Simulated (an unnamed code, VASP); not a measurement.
# Cross-check of Sn between VASP and the unnamed code, part 3 of 4

One calculation is typed for both programs; each brings its own data sets. How far apart do they land? Of the first pair: The structure shown is the end of the unnamed-code relaxation below.

VASP 6.6.1 and the unnamed code.

So far: Set-up; the unnamed code: relaxation, PBEsol; VASP: single point, PBEsol, cell relaxed in part, pair 1.

### 3. VASP: single point, PBEsol, cell relaxed in part, pair 1 (continued)

Level of this step: PBEsol; plane waves and PAW (Sn_d) (VASP).

Numbers of over 12 decimals in the logs are rounded to 6 here.

From OUTCAR (step 3):

```text
ion  position               nearest neighbor table
   1  0.499  0.499  0.499-   2 2.83   2 2.85   2 2.85   2 2.85
   2  0.751  0.751  0.751-   1 2.83   1 2.85   1 2.85   1 2.85

  LATTYP: Found a trigonal (rhomboedric) cell.
 ALAT       =     4.6207071714
 COS(alpha) =     0.4892210917

 Subroutine GETGRP returns: Found 12 space group operations
 (whereof  6 operations were pure point group operations)

The static configuration has the point symmetry C_3v.
 The point group associated with its full space group is D_3d.

   k-points           NKPTS =   1728   k-points in BZ     NKDIM =   1728   number of bands    NBANDS=     20

   dimension x,y,z NGX =    36 NGY =   36 NGZ =   36
   dimension x,y,z NGXF=    72 NGYF=   72 NGZF=   72

   ENCUT  =  500.0 eV  36.75 Ry    6.06 a.u.   8.42  8.42  8.42*2*pi/ulx,y,z

   NELECT =      28.0000    total number of electrons

 k-points in reciprocal lattice and weights: Points of the shifted mesh
   0.04166667  0.04166667  0.04166667       0.001
   0.04166667  0.04166667  0.12500000       0.001
   0.04166667  0.04166667  0.20833333       0.001
   0.04166667  0.04166667  0.29166667       0.001
   0.04166667  0.04166667  0.37500000       0.001
   0.04166667  0.04166667  0.45833333       0.001
   0.04166667  0.04166667  0.54166667       0.001
   0.04166667  0.04166667  0.62500000       0.001
   0.04166667  0.04166667  0.70833333       0.001
[...]
0.95833333  0.95833333  0.87500000       0.001
   0.95833333  0.95833333  0.95833333       0.001

 average (electrostatic) potential at core
       1-101.6555       2-101.6555

 E-fermi :   5.0886

 k-point     1 :       0.0417    0.0417    0.0417
  band No.  band energies     occupation
    ...
      8     -16.0746      2.00000
      9     -16.0746      2.00000
     10     -16.0731      2.00000
     11      -5.2641      2.00000
     12       3.9399      2.00000
     13       5.1167      0.00817
     14       5.1167      0.00817
     15       5.3819      0.00000
     16       7.2701      0.00000
     17       7.2701      0.00000
    ...

 k-point     2 :       0.0417    0.0417    0.1250
  band No.  band energies     occupation
    ...
     10     -16.0614      2.00000
     11      -5.1777      2.00000
     12       3.1422      2.00000
     13       4.8295      2.00000
     14       5.0562      1.99777
     15       5.6752      0.00000
     16       7.3616      0.00000
     17       7.4354      0.00000
     18       7.8771      0.00000
     19      10.5067      0.00000
    ...

 k-point     3 :       0.0417    0.0417    0.2083
  band No.  band energies     occupation
    ...
     10     -16.0500      2.00000
     11      -4.9665      2.00000
     12       1.9919      2.00000
     13       4.4926      2.00000
     14       4.8038      2.00000
     15       5.6870      0.00000
     16       7.6954      0.00000
     17       7.8768      0.00000
     18       8.6610      0.00000
     19      11.2245      0.00000
    ...

  Total       -0.2728965     -0.2728965     -0.2728965      0.1236833      0.1236833      0.1236833
  in kB       -6.1686283     -6.1686283     -6.1686283      2.7957708      2.7957708      2.7957708
  external PRESSURE =      -6.1686283 kB  Pullay stress =       0.0000000 kB

  energy-cutoff  :      500.00
  volume of cell :       70.88
      direct lattice vectors                 reciprocal lattice vectors
    -0.035124901  3.267238972  3.267238972    -0.150588437  0.152224953  0.152224953
     3.267238972 -0.035124901  3.267238972     0.152224953 -0.150588437  0.152224953
     3.267238972  3.267238972 -0.035124901     0.152224953  0.152224953 -0.150588437

 POSITION                                       TOTAL-FORCE (eV/Angst)
 -----------------------------------------------------------------------------------
      3.24374      3.24374      3.24374         0.000107      0.000107      0.000107
      4.88045      4.88045      4.88045        -0.000107     -0.000107     -0.000107
 -----------------------------------------------------------------------------------
    total drift:                                0.000000      0.000000     -0.000000

  FREE ENERGIE OF THE ION-ELECTRON SYSTEM (eV)
  ---------------------------------------------------
  free  energy   TOTEN  =        -8.4623826257 eV

  energy  without entropy=       -8.4623813223  energy(sigma->0) =       -8.46238197

 total charge
# of ion       s       p       d       tot
------------------------------------------
    1        1.167   1.175   9.966  12.309
    2        1.167   1.175   9.966  12.309
--------------------------------------------------
tot          2.335   2.350  19.933  24.618

[... 3 further parts left out ...]
```

The run ends at a pressure of -0.62 GPa, with forces up to 1.9e-4 eV/Å.

### 4. Differences

Known differences besides the potentials themselves: the cutoff is 420 eV in the unnamed code and 500 eV in VASP; the unnamed code makes its cores anew for this functional, VASP keeps those of its PBE data sets; the unnamed code's pressure holds a Pulay correction, VASP's none. Total energies have different zeros and are not compared.

The two programs side by side:

```csv
quantity,unnamed code,VASP,difference
pressure (GPa),-0.56,-0.62,+0.06
```

### 5. The unnamed code: relaxation, PBEsol

The two programs are compared at the cell with which this relaxation starts, whose forces are those of its first step. The cell compared in this pair holds 73.26 Å³, against 70.88 Å³ for the pair before.

The structure compared here is the start of the unnamed-code relaxation; VASP solves that cell, so the two are compared at the walk's first step.

input.yaml reads:

```yaml
crystal:
  lattice:
    - [-0.0920803396, 3.2756768774, 3.2756768774]
    - [3.2756768774, -0.0920803396, 3.2756768774]
    - [3.2756768774, 3.2756768774, -0.0920803396]
  atoms:
    - { symbol: Sn, position: [0.4980643938, 0.4980643938, 0.4980643938] }
    - { symbol: Sn, position: [0.7519356062, 0.7519356062, 0.7519356062] }
  conventional_axes: [[-1, 1, 0], [0, -1, 1], [1, 1, 1]]
kpoints:
  mp_grid: { grid: [12, 12, 12], shift: [0.5, 0.5, 0.5] }
hamiltonian:
  xc: pbesol
  pseudopotentials: { kind: paw, paw: { folder: soft_1 }, xc_functional: pbe }
scf:
  occupations: { method: gaussian, width: 0.015 }
output:
  forces: true
  stress: true
  eigenvalues: true
relax:
  adjacent_minimum: "off"
  f_tol: 0.001
  max_steps: 60
  cell: { stress_tol: 0.01, fix: [a, b, angles] }
```

Command:

```console
$ dft run input.yaml --threads 4 --pin off --max-ram 10240MiB --backend cpu --events-out ev --progress --plain --runs-dir out
```

The program printed:

```text
[...]
Crystal: 2 atoms, lattice volume = 73.260 Å³
Basis set: ecut = 420 eV, 1435 PW (Γ), exchange–correlation on 64×64×64 points (8 copies of the dense FFT grid, shifted against one another)
Bands: 18, of which v1, the nominal top of the filled ones, is band 14 counted from 1 (13 counted from 0)
Symmetry: 12 space group operations
[...]
k-points: 182 of 1728
[...]
k-point 181: bands = [... 10 lower, -1.5757, 0.8743, 5.0861, 5.6582, 7.0423, 9.8618, 10.1374, 12.5580]
--- Relaxed structure (5 steps of the walk, 4 accepted, 1 SCFs on fresh bases) ---
[...]
cell:  # Å, volume = 72.9141 Å³
    - [-0.102237, 3.265520, 3.265520]
    - [3.265520, -0.102237, 3.265520]
    - [3.265520, 3.265520, -0.102237]
  atoms:
    - { symbol: Sn, position: [0.497323, 0.497323, 0.497323] }
    - { symbol: Sn, position: [0.752677, 0.752677, 0.752677] }
[key lines of the parts left out:]
SCF converged after 5 iterations
Free energy (F): -11899.615112 eV
Fermi energy:    6.919829 eV
P = ⅓ Tr σ = -1.5878 GPa (-15.878 kbar)
```

Elapsed: 10 s, on 4 threads of Intel Xeon Platinum 8581C at 2.30GHz (Emerald Rapids), shared host; peak memory 0.57 GiB.

(Part 3 of 4 ends here.)

[Lines on the potential files, build, host, timing and source positions are cut from VASP's logs without a mark.]

[Logs are printed without paths, hosts, clocks, repeated set-up lines and the standing remarks that a program may print on its own settings, such as how far it seeks lower states.]

[Hosts, paths, dates, database ids (printed as entryN), source tags and the programs' standing remarks are cut or masked in the printed files.]

[VASP runs that did not converge can be left out without a line of their own.]
